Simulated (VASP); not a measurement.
# Ba2BeN2: the relaxed cell at several levels, part 5 of 5

Aim: relax Ba2BeN2 with several functionals and dispersion schemes, and compare the cells. The cell is invented: it takes the structure of a Materials Project entry for Ba2CaN2 (space group 164 there), with some of its atoms replaced by other elements, volume scaled by an estimate. It may not be a known or stable phase. LASPH is on for some levels and off for others; the table marks which.

VASP 6.6.1, plane waves and PAW; the level of theory is named at each step.

Still holding for the runs below: The k-mesh is coarse for a metal.

So far. Step 8 (Relaxation with PBE + D3(BJ)): It ends at 21.11 Å³/atom, -8.0 % from the start, with 0.02 GPa left. The conventional cell has a = 3.603 and c = 9.388 Å. Against plain PBE, the dispersion term moves a by -1.7 % and c by -4.0 %. Step 10 (Relaxation with PBE + TS): It ends at 18.65 Å³/atom, -18.8 % from the start, with -0.01 GPa left. The conventional cell has a = 3.489 and c = 8.842 Å. Against plain PBE, the dispersion term moves a by -4.8 % and c by -9.6 %.

## (11) Relaxation with PBE + D4

This step: PBE with D4; plane waves and PAW (Ba_sv, N, Be); invented cell (VASP 6.6.1).

D4 lets the coefficients depend on atomic charges too.

INCAR

```
SYSTEM = Ba2BeN2
PREC = Accurate
ENCUT = 560
EDIFF = 1E-06
NELM = 100
ISMEAR = -1
SIGMA = 0.05
LREAL = .FALSE.
ALGO = Normal
GGA = PE
IVDW = 13
NBANDS = 22
LORBIT = 11
LWAVE = .FALSE.
LCHARG = .FALSE.
KPAR = 2
IBRION = 2
NSW = 60
ISIF = 3
EDIFFG = -0.01
```

POSCAR

```
Ba2BeN2
1.0
    3.7047480489     -0.0000000085      0.0000000000
   -1.8523745435      3.2084063078      0.0000000000
    0.0000000000      0.0000000000      9.6556954976
Ba N Be
2 2 1
Direct
    0.6666666700      0.3333333300      0.2597388675
    0.3333333300      0.6666666700      0.7402611325
    0.6666666700      0.3333333300      0.6010582653
    0.3333333300      0.6666666700      0.3989417347
    0.0000000000      0.0000000000      0.5000000000
```

KPOINTS

```
Automatic mesh
0
Gamma
6 6 2
0 0 0
```

The projector-augmented-wave data sets are Ba_sv, N and Be (PBE family, release 64).

The run is started by

```
> mpirun -np 2 vasp_std
```

Numbers of over 12 decimals in the logs are rounded to 6 here.

What it wrote:

```text
[... set-up lines as in an earlier step ...]
 entering main loop
       N       E                     dE             d eps       ncg     rms          rms(c)
[... 17 cycles as in an earlier step ...]
   1 F= -.23636070E+02 E0= -.23621076E+02  d E =-.236361E+02
[... from here on, the cycles between the ionic steps are left out ...]
   2 F= -.23653821E+02 E0= -.23640154E+02  d E =-.177513E-01
   3 F= -.23654103E+02 E0= -.23640319E+02  d E =-.180339E-01
   4 F= -.23662406E+02 E0= -.23649320E+02  d E =-.830213E-02
   5 F= -.23665371E+02 E0= -.23652778E+02  d E =-.112678E-01
   6 F= -.23665391E+02 E0= -.23652831E+02  d E =-.112878E-01
   7 F= -.23665745E+02 E0= -.23653145E+02  d E =-.353687E-03
   8 F= -.23665971E+02 E0= -.23653320E+02  d E =-.579754E-03
   9 F= -.23666173E+02 E0= -.23653518E+02  d E =-.202254E-03
  10 F= -.23666679E+02 E0= -.23654005E+02  d E =-.708068E-03
  11 F= -.23667258E+02 E0= -.23654544E+02  d E =-.128717E-02
  12 F= -.23667333E+02 E0= -.23654598E+02  d E =-.136184E-02
  13 F= -.23667533E+02 E0= -.23654786E+02  d E =-.199652E-03
  14 F= -.23668020E+02 E0= -.23655240E+02  d E =-.687636E-03
  15 F= -.23668479E+02 E0= -.23655626E+02  d E =-.114613E-02
  16 F= -.23668749E+02 E0= -.23655929E+02  d E =-.269938E-03
  17 F= -.23669151E+02 E0= -.23656421E+02  d E =-.671952E-03
  18 F= -.23669157E+02 E0= -.23656438E+02  d E =-.678078E-03
  19 F= -.23669175E+02 E0= -.23656470E+02  d E =-.177489E-04
 trial-energy change:   -0.000018  1 .order   -0.000018   -0.000071    0.000035
 step:   0.6749(harm=  0.6749)  dis= 0.00010  next Energy=   -23.669181 (dE=-0.238E-04)
 reached required accuracy - stopping structural energy minimisation
```

It took 4.2 min on 2 MPI ranks of Intel Xeon Platinum 8259CL at 2.50GHz (Skylake/Cascade Lake), shared host; peak memory 0.57 GiB; 8.4 min of CPU time.

From OUTCAR (step 11):

```text
  Edisp (eV):   -0.92981

  Total       0.03270     0.03270     0.01141    -0.00000     0.00000    -0.00000
  in kB       0.48385     0.48385     0.16877    -0.00000     0.00000    -0.00000
  external pressure =        0.38 kB  Pullay stress =        0.00 kB

 POSITION                                       TOTAL-FORCE (eV/Angst)
 -----------------------------------------------------------------------------------
      1.81004      1.04503      2.41036        -0.000000      0.000000     -0.007562
     -0.00000      2.09005      7.13129         0.000000     -0.000000      0.007562
      1.81004      1.04503      5.74924        -0.000000      0.000000     -0.001789
     -0.00000      2.09005      3.79241         0.000000     -0.000000      0.001789
      0.00000     -0.00000      4.77083        -0.000000     -0.000000      0.000000
 -----------------------------------------------------------------------------------
    total drift:                                0.000000      0.000000      0.000000

  FREE ENERGIE OF THE ION-ELECTRON SYSTEM (eV)
  ---------------------------------------------------
  free  energy   TOTEN  =       -23.6691748094 eV

  energy  without entropy=      -23.6437656689  energy(sigma->0) =      -23.65647024

[... 2 parts as in an earlier step ...]

[... 2 further parts left out ...]
[key lines of the parts left out:]
E-fermi :   2.9960
```

It ends at 21.66 Å³/atom, -5.6 % from the start, with 0.04 GPa left. The conventional cell has a = 3.620 and c = 9.542 Å. Against plain PBE, the dispersion term moves a by -1.2 % and c by -2.5 %.

## (12) The cells as a table

This step: relaxed cells at several levels; plane waves and PAW; invented cell (VASP 6.6.1).

Derived from the runs above.

Lengths are those of the conventional cell; cost is the wall time of each run, as given at its step, times its ranks, without the set-up around it; LASPH differs between rows, which moves results and costs too. Results by level, by row:

```csv
level,volume (Å³/atom),change from the start (%),a (Å),c (Å),cost (core minutes),LASPH
PBE,22.75,-0.9,3.664,9.784,2.63,off
LDA,20.52,-10.6,3.549,9.41,7.7,off
PBEsol,21.55,-6.1,3.594,9.636,6.23,off
r2SCAN,22.83,-0.5,3.636,9.974,33.6,on
PBE + D3(BJ),21.11,-8,3.603,9.388,9.57,off
PBE + TS,18.65,-18.8,3.489,8.842,10.5,off
PBE + D4,21.66,-5.6,3.62,9.542,8.4,off
```

## (13) Results

```
volume, PBE          : 22.75 Å³/atom
volume, LDA          : 20.52 Å³/atom
volume, PBEsol       : 21.55 Å³/atom
volume, r2SCAN       : 22.83 Å³/atom
volume, PBE + D3(BJ) : 21.11 Å³/atom
volume, PBE + TS     : 18.65 Å³/atom
volume, PBE + D4     : 21.66 Å³/atom
```

In words: For Ba2BeN2 the levels give volumes between 18.65 Å³/atom (PBE + TS) and 22.83 Å³/atom (r2SCAN), a spread of 22.4 %, while the cost of the finished runs spans a factor of 13. The costs hold the number of ionic steps as well as the price of the functional. Adding D3(BJ) to PBE changes the volume by -7.2 % (a by -1.7 % and c by -4.0 %). Adding TS to PBE changes the volume by -18.0 % (a by -4.8 % and c by -9.6 %). Adding D4 to PBE changes the volume by -4.8 % (a by -1.2 % and c by -2.5 %). Plain TS (PBE + TS) starts from free neutral atoms, far too polarisable for alkali and alkaline-earth ions, and can overbind such cells badly. Within 0.02 Å all end in space group P-3m1; the runs can't lower the symmetry of the start. The k-sampling is coarse for a metal, so the Fermi level, pressures and the shape of the cell carry errors. LASPH is on for some levels and off for others, so differences between them are not the functional's alone. Not obtained: SCAN, because the run hit its time limit. Each is a single relaxation on the plane waves of the start cell, so larger changes of volume carry a basis-set error that was not tested here. Zero-point and thermal expansion are not included. Nothing here tests the cell against competing phases.

[Lines on the potential files, build, host, timing and source positions are cut from VASP's logs without a mark.]

[Logs are printed without paths, hosts, clocks, repeated set-up lines and the standing remarks that a program may print on its own settings, such as how far it seeks lower states.]

[Hosts, paths, dates, database ids (printed as entryN), source tags and the programs' standing remarks are cut or masked in the printed files.]

[A measured line is paired with the nearest computed mode of its activity, which favours agreement.]

[In band tables of VASP the shares of atoms and orbitals are scaled to a sum of 1 inside the atoms' spheres.]
